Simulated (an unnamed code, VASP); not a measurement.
# GdZn: VASP beside the unnamed code, part 2 of 2

One calculation is typed for both programs; each brings its own data sets and cutoff. How far apart do they land? The cell is taken from a series of VASP runs on this material, whose earlier steps may have relaxed, scaled or displaced it; both programs get it as it stands.

VASP 6.6.1 and the unnamed code.

So far: The starting structure; VASP: relaxation of cell and atoms, PBE.

## (3) the unnamed code: relaxation of cell and atoms, PBE

Level of this step: the unnamed code beside VASP: Kohn-Sham DFT, plane waves, PBE (unnamed code).

The unnamed code runs on its default PAW (the set named soft_2) files.

The same cell, functional, mesh and smearing now go to the unnamed code, which takes its cutoff from its data sets.

Contents of input.yaml:

```yaml
crystal:
  lattice:
    - [3.618, 0.0, 0.0]
    - [0.0, 3.618, 0.0]
    - [0.0, 0.0, 3.618]
  atoms:
    - { symbol: Gd, position: [0.0, 0.0, 0.0], spin: 7.0 }
    - { symbol: Zn, position: [0.5, 0.5, 0.5] }
hamiltonian:
  xc: pbe
  pseudopotentials: { kind: paw }
magnetization:
  spin_polarized: true
kpoints:
  mp_grid: { grid: [12, 12, 12] }
scf:
  occupations: { method: methfessel_paxton, width: 0.15 }
relax:
  f_tol: 0.01
  max_steps: 60
  cell: { stress_tol: 0.05 }
output:
  forces: true
  stress: true
```

On the command line:

```bash
$ dft run input.yaml --threads 4 --pin off --max-ram 9216MiB --backend cpu --events-out ev --progress --plain --runs-dir out
```

Numbers of over 12 decimals in the logs are rounded to 6 here.

Log:

```text
Engine: dft, aarch64-unknown-linux-gnu
Pseudopotentials: kind: paw
Pseudopotential: Gd, paw, valence charge 18, recommended cutoff 420 eV (normal), Gd.paw
Pseudopotential: Zn, paw, valence charge 12, recommended cutoff 420 eV (normal), Zn.paw
Functional definition: PBE
  parameter kappa = 0.804
  parameter beta = 0.066725
  exchange = pbe_x(kappa = kappa, mu = beta*pi^2/3)
  correlation = pbe_c(beta = beta)
Crystal: 2 atoms, lattice volume = 47.359 Å³
Basis set: ecut = 420 eV, 925 PW (Γ), exchange–correlation on 50×50×50 points (8 copies of the dense FFT grid, shifted against one another)
Bands: 23, of which v1, the nominal top of the filled ones, is band 15 counted from 1 (14 counted from 0)
Symmetry: 48 space group operations
Space group: Pm-3m (ITA 221), of the structure as read, at distance tolerance 3.6e-5 Å
Magnetic group: BNS 221.92 (UNI 1594), of the structure as read, at distance tolerance 3.6e-5 Å
k-points: 84 of 1728
Non-local potential: Gd, projectors of the file, l = 0: 3, l = 1: 2, l = 2: 2, l = 3: 3
Non-local potential: Zn, projectors of the file, l = 0: 2, l = 1: 2, l = 2: 3, l = 3: 1
PAW form: soft (Blöchl's): semilocal exchange-correlation on the pseudo side does not see the compensation charge
PAW one-centre angular grid: Gd, 590 points (default); XC on 64 Gauss nodes
PAW one-centre angular grid: Zn, 590 points (default); XC on 64 Gauss nodes
Initial density: superposition of atomic densities (chi_scale 0.1, normalization cell)
Starting moments: Σ|m| = 7 μB on 1 of 2 sites
Initial wavefunctions: pseudopotential atomic-orbital guess
Functional: x = pbe(κ = 0.804, μ = 0.219515), c = pbe(β = 0.066725)
iter 1 solved again at ethr=2.85e-3 eV; its pass at ethr=3.10e-3 eV (dr2=8.54e-1 eV) is discarded
SCF iter   1: F=—  HF=-12651.991975 eV  |F-HF|=—  |Δ(HF+E_count)|=         —  Δρ=3.17e-2 (↑2.23e-2 ↓3.17e-2)  dr2=8.59e-1  dr2_m=9.30e-2  M=7.122 μB ∫|m|=7.134 μB  β_m=0.30  ethr=2.85e-3  ⟨swp⟩=1.0  Hψ=22352  notcnv=0
Mixer restart at iter 1: flushing history
preconditioner: auto → Kerker (q_TF=auto, 2.528 Å⁻¹)  [metal: Δε(μ)=0.006 eV  Ē_g=9.950 eV  σ=0.150 eV  W_gap=0.02  n_scr=18 (ndim 8)  ℏωp=28.6 eV  f_vac=0.000  D(μ)=3.00/eV (n_scr^D=26)]
spin=Collinear: Kerker preconditioning applied to the charge; magnetization (m = ρ↑ − ρ↓) channel mixes plain (no charge-response kernel on spin).
SCF iter   2: F=—  HF=-12651.883202 eV  |F-HF|=—  |Δ(HF+E_count)|=   1.09e-1  Δρ=2.11e-2 (↑1.01e-2 ↓2.11e-2)  dr2=2.48e-1  dr2_m=6.47e-2  M=7.148 μB ∫|m|=7.162 μB  β_m=0.46  ethr=2.85e-3  ⟨swp⟩=2.0  Hψ=6970  notcnv=0
SCF iter   3: F=—  HF=-12651.926904 eV  |F-HF|=—  |Δ(HF+E_count)|=   4.37e-2  Δρ=1.44e-2 (↑6.91e-3 ↓1.44e-2)  dr2=1.27e-1  dr2_m=2.76e-2  M=7.218 μB ∫|m|=7.233 μB  β_m=0.53  ethr=8.28e-4  ⟨swp⟩=2.6  Hψ=7342  notcnv=0  defer=40
SCF iter   4: F=—  HF=-12651.969108 eV  |F-HF|=—  |Δ(HF+E_count)|=   4.22e-2  Δρ=4.89e-3 (↑2.90e-3 ↓4.89e-3)  dr2=1.95e-2  dr2_m=2.12e-3  M=7.339 μB ∫|m|=7.354 μB  β_m=0.79  ethr=4.24e-4  ⟨swp⟩=2.2  Hψ=7605  notcnv=0  defer=49
SCF iter   5: F=—  HF=-12651.978856 eV  |F-HF|=—  |Δ(HF+E_count)|=   9.75e-3  Δρ=1.07e-3 (↑1.07e-3 ↓9.22e-4)  dr2=9.07e-4  dr2_m=1.42e-4  M=7.420 μB ∫|m|=7.434 μB  β_m=0.90  ethr=6.51e-5  ⟨swp⟩=2.0  Hψ=8335  notcnv=0  defer=50
SCF iter   6: F=—  HF=-12651.979111 eV  |F-HF|=—  |Δ(HF+E_count)|=   2.55e-4  Δρ=4.85e-4 (↑4.85e-4 ↓3.34e-4)  dr2=1.93e-4  dr2_m=1.34e-5  M=7.436 μB ∫|m|=7.449 μB  β_m=0.77  ethr=3.02e-6  ⟨swp⟩=2.0  Hψ=6365  notcnv=0  defer=49
SCF iter   7: F=—  HF=-12651.967370 eV  |F-HF|=—  |Δ(HF+E_count)|=         —  Δρ=7.92e-4 (↑3.73e-4 ↓7.92e-4)  dr2=2.38e-4  dr2_m=9.65e-5  M=7.452 μB ∫|m|=7.465 μB  β_m=0.77  ethr=6.43e-7  ⟨swp⟩=2.0  Hψ=6975  notcnv=0  defer=49
Mixer restart at iter 7: flushing history
iteration 7: the input's own smearing fills from here on; a Gaussian of 0.15 eV has filled iterations ahead of it
SCF iter   8: F=—  HF=-12651.967452 eV  |F-HF|=—  |Δ(HF+E_count)|=   8.22e-5  S|Δr|=    0.00e0  Δρ=3.82e-4 (↑2.55e-4 ↓3.82e-4)  dr2=1.58e-4  dr2_m=3.55e-6  M=7.450 μB ∫|m|=7.462 μB  β_m=0.68  ethr=6.43e-7  ⟨swp⟩=2.0  Hψ=6354  notcnv=0  defer=49
SCF iter   9: F=—  HF=-12651.967420 eV  |F-HF|=—  |Δ(HF+E_count)|=   3.21e-5  S|Δr|=    0.00e0  Δρ=5.03e-4 (↑1.94e-4 ↓5.03e-4)  dr2=1.49e-4  dr2_m=2.28e-5  M=7.458 μB ∫|m|=7.471 μB  β_m=0.59  ethr=5.26e-7  ⟨swp⟩=2.0  Hψ=6360  notcnv=0  defer=49
SCF iter  10: F=—  HF=-12651.967396 eV  |F-HF|=—  |Δ(HF+E_count)|=   2.37e-5  S|Δr|=    0.00e0  Δρ=1.61e-4 (↑1.05e-4 ↓1.61e-4)  dr2=2.08e-5  dr2_m=2.19e-6  M=7.458 μB ∫|m|=7.470 μB  β_m=0.53  ethr=4.97e-7  ⟨swp⟩=1.6  Hψ=4544  notcnv=0  defer=49
SCF iter  11: F=—  HF=-12651.967331 eV  |F-HF|=—  |Δ(HF+E_count)|=   6.57e-5  S|Δr|=    0.00e0  Δρ=3.88e-5 (↑3.85e-5 ↓3.88e-5)  dr2=2.49e-6  dr2_m=1.30e-7  M=7.458 μB ∫|m|=7.470 μB  β_m=0.77  ethr=6.94e-8  ⟨swp⟩=2.1  Hψ=5534  notcnv=0  defer=49
SCF iter  12: F=—  HF=-12651.967332 eV  |F-HF|=—  |Δ(HF+E_count)|=   7.91e-7  S|Δr|=    0.00e0  Δρ=8.29e-6 (↑7.19e-6 ↓8.29e-6)  dr2=1.49e-7  dr2_m=1.92e-9  M=7.458 μB ∫|m|=7.471 μB  β_m=0.81  ethr=8.28e-9  ⟨swp⟩=2.0  Hψ=6328  notcnv=0  defer=49
SCF iter  13: F=-12651.967332 eV  HF=-12651.967332 eV  |F-HF|=5.98e-9  |Δ(HF+E_count)|=   3.76e-8  S|Δr|=    0.00e0  Δρ=2.91e-6 (↑1.88e-6 ↓2.91e-6)  dr2=3.48e-9  dr2_m=1.61e-9  M=7.458 μB ∫|m|=7.471 μB  ethr=3.33e-10  ⟨swp⟩=4.3  Hψ=11974  notcnv=0
SCF 1 converged in 13 iterations: F = -12651.967332 eV  dr2 = 3.48e-9
  greatest PAW one-centre occupation: 0.999 electrons in one spin orbital (limit 2), on the Gd atom at site 0 (counted from 0), in its partial waves of l = 0
relax step   1: F+E_penalty+E_count = -12651.96733161 eV  Δ(F+E_penalty+E_count) = +0.000e0 eV  max|allowed force component| = 1.114e-29 eV/Å  Δτ_max = 0.0000 Å  P = -0.498 GPa  Ω = 47.359 Å³  (13 SCF iters, dr2 threshold 1.00e-7 eV, accepted)
[...]
relax step   2: F+E_penalty+E_count = -12651.96816253 eV  Δ(F+E_penalty+E_count) = -8.309e-4 eV  max|allowed force component| = 2.314e-29 eV/Å  Δτ_max = 0.0000 Å  P = +0.103 GPa  Ω = 46.829 Å³  energy of the carried Pulay correction = +1.655e-4 eV  (6 SCF iters, dr2 threshold 2.00e-7 eV, accepted)
[...]
relax step   3: F+E_penalty+E_count = -12651.96816224 eV  Δ(F+E_penalty+E_count) = +2.887e-7 eV  max|allowed force component| = 1.078e-29 eV/Å  Δτ_max = 0.0000 Å  P = -0.003 GPa  Ω = 46.919 Å³  energy of the carried Pulay correction = +1.374e-4 eV  (6 SCF iters, dr2 threshold 2.63e-8 eV, accepted)
[...]
relax step   4: F+E_penalty+E_count = -12651.96803058 eV  Δ(F+E_penalty+E_count) = +1.317e-4 eV  max|allowed force component| = 1.058e-29 eV/Å  Δτ_max = 0.0000 Å  P = -0.003 GPa  Ω = 46.919 Å³  stress off target by 3.35e-3 GPa  SCF on the basis re-selected at this cell (its energy is not comparable with the rows above)  (6 SCF iters)
basis re-selected at this cell: Δ(F+E_penalty+E_count) = +1.317e-4 eV, ΔP = -0.001 GPa vs the last step (what re-selecting the basis moved, of the pressure what is left beyond the Pulay correction that the steps carried, after the strain that the cell walked since its last selection, with what the two solves' SCF thresholds leave and, on support functions, any second-order correction that the steps lacked; it is no m [...]
SCF converged after 6 iterations
Stability not checked: this state was not tested for a lower state beside it, because cold or Methfessel-Paxton smearing, or corrected tetrahedra, fill the levels in a way that the test cannot read (fill_not_monotonic; see scf.lower_state_search)
Magnetization: 7.4580 μB (18.7290 up, 11.2710 down)
Absolute magnetization: 7.4713 μB (∫|ρ↑−ρ↓|, with the PAW one-centre terms)
Spin contamination: 0.0227 ħ² per cell (⟨S²⟩ above its minimum at these occupations)
Per-site moments (μB) at R_I (Å): [(7.130918, 1.288456), (0.026099, 1.288456)]
Free energy (F): -12651.968031 eV
Harris-Foulkes:  -12651.968031 eV  (|F-HF|=9.09e-12)
Internal energy: -12651.967246 eV  (E = F + TS)
E sigma→0 (E₀):  -12651.967834 eV
Entropy (-TS):   -0.000785 eV (-0.393 meV/atom)
Fermi energy:    12.047652 eV
--- Per-component energies (eV) ---
  E_band       = 33.888416
  E_kinetic    = 533.724080
  E_local      = -3596.544886  (includes V_loc(G=0)·N_el)
  E_nonlocal   = 898.618635
  E_hartree    = 1498.460825
  E_xc         = -371.137120
  E_vxc        = -305.648775  (∫ρ·V_xc dr)
  E_paw        = -8272.847461  (= ΣΔE_a)
  E_vpaw       = -493.182045  (= ΣTr[D̂ρ^β])
  E_aug_tail   = -0.000353  (compensation charges beyond the density's cutoff)
  E_ewald      = -3342.240965
  E_smearing   = -0.000785  (= −TS)
  E_closure    = 0.000000  (closes the sum)
  Σ components = -12651.968031   (vs F -12651.968031, Δ=0.00e0)
--- Forces (eV/Å), atoms counted from 1 ---
  atom   1  Gd     0.00000000    -0.00000000    -0.00000000
  atom   2  Zn     0.00000000     0.00000000     0.00000000
  max |Σ_I F_I| component: 2.09e-29 eV/Å
--- Stress (GPa, compression-positive) ---
       -0.003351      -0.000000       0.000000
       -0.000000      -0.003351       0.000000
        0.000000       0.000000      -0.003351
  P = ⅓ Tr σ = -0.0034 GPa (-0.034 kbar)
--- Relaxed structure (3 steps of the walk, 3 accepted, 1 SCFs on fresh bases) ---
  F+E_penalty+E_count = -12651.96803058 eV   max|allowed force component| = 1.058e-29 eV/Å   (the final SCF, on the basis selected at the relaxed cell)
  cell:  # Å, volume = 46.9186 Å³
    - [3.606742, 0, 0]
    - [0, 3.606742, 0.0]
    - [0, 0.0, 3.606742]
  atoms:
    - { symbol: Gd, position: [0, 0, 0] }
    - { symbol: Zn, position: [0.500000, 0.500000, 0.500000] }
```

Elapsed: 14 s, on 4 threads of Arm Neoverse V2, shared host; peak memory 0.46 GiB.

## (4) Side by side

Known differences besides the potentials themselves: both relaxations stop at a tolerance, which leaves soft axes loose, and VASP keeps its plane-wave basis; the cutoff is 420 eV in the unnamed code and 450 eV in VASP; VASP leaves aspherical gradient terms in its spheres out (LASPH is not set), the unnamed code keeps them; the unnamed code adds a Pulay correction to the stress that steers its cell, VASP none; site moments are counted in spheres of each program's own size. Total energies have different zeros and are not compared.

The two programs side by side:

| quantity | unnamed code | VASP | difference |
| --- | --- | --- | --- |
| volume (Å³) | 46.92 | 46.73 | +0.41 % |
| edge a after relaxation, in the typed setting (Å) | 3.607 | 3.602 | +0.14 % |
| total moment (μB) | 7.46 | 7.46 | 0.00 |
| moment on Gd1 (μB) | 7.13 | 6.92 | +0.21 |

VASP's last cycles still show a density residual of 4e-03, so its state may not be settled. The walks stopped with 0.00 GPa left in the unnamed code and -0.05 GPa in VASP; each walk ends within a tolerance, so the volume difference is uncertain by about these residues over the bulk modulus, most in soft cells.

## (5) VASP: relaxation of cell and atoms, LDA, DFT+U

The relaxed volume is the usual yardstick between codes: its relative difference is about their pressure difference at one cell divided by the bulk modulus. The cell compared in this pair holds 42.91 Å³, against 47.36 Å³ for the pair before.

Contents of INCAR:

```
SYSTEM = GdZn
PREC = Accurate
ENCUT = 450
EDIFF = 1E-06
NELM = 150
ISMEAR = 1
SIGMA = 0.15
LREAL = .FALSE.
ALGO = Normal
GGA = CA
NBANDS = 22
ISPIN = 2
MAGMOM = 7 0
LDAU = .TRUE.
LDAUTYPE = 2
LDAUL = 3 -1
LDAUU = 6 0
LDAUJ = 0 0
LDAUPRINT = 1
LASPH = .TRUE.
LMAXMIX = 6
AMIX = 0.2
BMIX = 1E-04
AMIX_MAG = 0.8
BMIX_MAG = 1E-04
LORBIT = 11
LWAVE = .FALSE.
LCHARG = .FALSE.
KPAR = 2
IBRION = 2
NSW = 50
ISIF = 3
EDIFFG = -0.01
```

Contents of POSCAR:

```
GdZn
1.0
    3.5008418030      0.0000000000      0.0000000000
    0.0000000000      3.5008418030      0.0000000000
    0.0000000000      0.0000000000      3.5008418030
Gd Zn
1 1
Direct
    0.0000000000      0.0000000000      0.0000000000
    0.5000000000      0.5000000000      0.5000000000
```

Contents of KPOINTS:

```
Automatic mesh
0
Gamma
12 12 12
0 0 0
```

Potentials, in the order of the species: Gd and Zn (PBE family, release 64).

On the command line:

```bash
$ mpirun -np 2 vasp_std
```

Log:

```text
[banner, memory and clock lines left out]
running    2 mpi-ranks, on    1 nodes
[...]
|                                                                             |
|               ----> ADVICE to this user running VASP <----                  |
|                                                                             |
|     You enforced a specific xc type in the INCAR file but a different       |
|     [... a line on the potential file left out ...]
|     I HOPE YOU KNOW WHAT YOU ARE DOING!                                     |
|                                                                             |

 LDA part: xc-table for (Slater(with rela. corr.)+CA(PZ))
 , standard interpolation
 POSCAR, INCAR and KPOINTS ok, starting setup
[...]
entering main loop
       N       E                     dE             d eps       ncg     rms          rms(c)
DAV:   1     0.159962766160E+03    0.15996E+03   -0.10917E+04  9630   0.610E+03
DAV:   2     0.136348275546E+02   -0.14633E+03   -0.13188E+03  9906   0.403E+02
[...]
DAV:   9    -0.138669143875E+02   -0.76229E-06   -0.28876E-06  8160   0.247E-02
   2 F= -.13866914E+02 E0= -.13866865E+02  d E =-.418980E-05  mag=     7.5888
 trial-energy change:   -0.000004  1 .order   -0.000065   -0.000383    0.000253
 step:   0.4600(harm=  0.6016)  dis= 0.00000  next Energy=   -13.866992 (dE=-0.821E-04)
[...]
N       E                     dE             d eps       ncg     rms          rms(c)
DAV:   1    -0.138710067830E+02   -0.40932E-02   -0.46112E-02 10324   0.442E+00    0.363E+00
DAV:   2    -0.138684903091E+02    0.25165E-02   -0.69306E-03 11044   0.160E+00    0.137E+00
DAV:   3    -0.138673733425E+02    0.11170E-02   -0.16856E-03 10374   0.126E+00    0.780E-01
DAV:   4    -0.138670928456E+02    0.28050E-03   -0.10613E-03 13144   0.762E-01    0.683E-01
DAV:   5    -0.138671151811E+02   -0.22336E-04   -0.10743E-04 11688   0.202E-01    0.366E-01
DAV:   6    -0.138669978999E+02    0.11728E-03   -0.14707E-04 13186   0.151E-01    0.240E-01
DAV:   7    -0.138669777639E+02    0.20136E-04   -0.79319E-05 14128   0.104E-01    0.122E-01
DAV:   8    -0.138669787234E+02   -0.95950E-06   -0.86468E-06 11110   0.223E-02
   3 F= -.13866979E+02 E0= -.13866938E+02  d E =-.685257E-04  mag=     7.5902
[...]
reached required accuracy - stopping structural energy minimisation
```

From OUTCAR (step 5):

```text
  Total        0.0022957      0.0022957      0.0022957      0.0000000      0.0000000      0.0000000
  in kB        0.0859315      0.0859315      0.0859315      0.0000000      0.0000000      0.0000000
  external PRESSURE =       0.0859315 kB  Pullay stress =       0.0000000 kB

 POSITION                                       TOTAL-FORCE (eV/Angst)
 -----------------------------------------------------------------------------------
      0.00000      0.00000      0.00000        -0.000000     -0.000000      0.000000
      1.74901      1.74901      1.74901         0.000000      0.000000      0.000000
 -----------------------------------------------------------------------------------
    total drift:                                0.000000      0.000000     -0.000000

  FREE ENERGIE OF THE ION-ELECTRON SYSTEM (eV)
  ---------------------------------------------------
  free  energy   TOTEN  =       -13.8669787234 eV

  energy  without entropy=      -13.8668557816  energy(sigma->0) =      -13.86693774

 magnetization (x)
# of ion       s       p       d       f       tot
--------------------------------------------------
    1        0.002  -0.045   0.213   6.905   7.075
    2       -0.020   0.031   0.012   0.000   0.023
--------------------------------------------------
tot         -0.018  -0.014   0.226   6.905   7.099

[... 2 parts as in an earlier step ...]

[... 2 further parts left out ...]
[key lines of the parts left out:]
E-fermi :   3.1737
```

The PAW data sets were made with PBE, a small mismatch for LDA.

## (6) the unnamed code: relaxation of cell and atoms, LDA, DFT+U

The same cell, functional (in two slightly different forms), mesh and smearing now go to the unnamed code, which takes its cutoff from its data sets.

The cell is taken from a series of VASP runs on this material, whose earlier steps may have relaxed, scaled or displaced it; both programs get it as it stands.

input.yaml, the sections that differ from step 3:

```yaml
crystal:
  lattice:
    - [3.500841803, 0.0, 0.0]
    - [0.0, 3.500841803, 0.0]
    - [0.0, 0.0, 3.500841803]
  atoms:
    - { symbol: Gd, position: [0.0, 0.0, 0.0], spin: 7.0 }
    - { symbol: Zn, position: [0.5, 0.5, 0.5] }
hamiltonian:
  xc: lda
  pseudopotentials: { kind: paw }
  hubbard: { sites: [{ species: Gd, l: f, u_eff: 6.0 }] }
# magnetization, kpoints, scf, relax, output: as in step 3
```

On the command line:

```bash
$ dft run input.yaml --threads 4 --pin off --max-ram 9216MiB --backend cpu --events-out ev --progress --plain --runs-dir out
```

Log:

```text
Gd: projections on atomic orbitals take those of the free atom [Kr 4d10] 4f7 5s2 5p6 5d1 6s2, of charge +0.00 (hamiltonian.pseudopotentials.projection_atoms); the dataset's partial waves leave at most 2.5e-4 of an orbital's norm unspanned inside its sphere
[...]
-0.000000      -0.003495       0.000000
       -0.000000       0.000000      -0.003495
  P = ⅓ Tr σ = -0.0035 GPa (-0.035 kbar)
--- Relaxed structure (3 steps of the walk, 3 accepted, 1 SCFs on fresh bases) ---
[...]
cell:  # Å, volume = 42.6820 Å³
    - [3.494741, 0, 0]
    - [0, 3.494741, 0]
    - [0.0, 0, 3.494741]
  atoms:
    - { symbol: Gd, position: [0, 0, 0] }
    - { symbol: Zn, position: [0.500000, 0.500000, 0.500000] }
[key lines of the parts left out:]
SCF converged after 6 iterations
Magnetization: 7.6267 μB (18.8133 up, 11.1867 down)
Free energy (F): -12373.624904 eV
Fermi energy:    13.178612 eV
```

Elapsed: 14 s, on 4 threads; peak memory 0.52 GiB.

## (7) Differences

What differs besides the data sets and the points named for the pairs above, as far as they apply: U acts on the PAW sphere in VASP and on atomic orbitals in the unnamed code, so only states and trends compare; the two LDA forms differ slightly; the unnamed code makes its cores anew for this functional, VASP keeps those of its PBE data sets; VASP's log shows a relativistic correction to its local exchange, the unnamed code's none. Total energies have different zeros and are not compared.

The two programs side by side:

```
                                         quantity  unnamed  VASP  difference
                                      volume (Å³)   42.68  42.80     -0.28 %
edge a after relaxation, in the typed setting (Å)   3.495  3.498     -0.09 %
                                total moment (μB)    7.63   7.59       +0.04
                               moment on Gd1 (μB)    7.25   7.08       +0.18
```

VASP's last cycles still show a density residual of 1e-02, so its state may not be settled. The walks stopped with 0.00 GPa left in the unnamed code and 0.01 GPa in VASP; each walk ends within a tolerance, so the volume difference is uncertain by about these residues over the bulk modulus, most in soft cells.

## (8) Results

```yaml
difference_in_volume_relaxation_of_cell_and_atoms_pbe: 0.41 %
difference_in_volume_relaxation_of_cell_and_atoms_lda_dft_u: -0.28 %
```

The difference in volume is 0.41 % (relaxation of cell and atoms, PBE), within the 1.2 % picked in this series as the mark of a large difference, as far as the stopping tolerances let one tell. How closely two codes agree says nothing of how well the functional describes the real material.

[Lines on the potential files, build, host, timing and source positions are cut from VASP's logs without a mark.]

[Logs are printed without paths, hosts, clocks, repeated set-up lines and the standing remarks that a program may print on its own settings, such as how far it seeks lower states.]

[Hosts, paths, dates, database ids (printed as entryN), source tags and the programs' standing remarks are cut or masked in the printed files.]
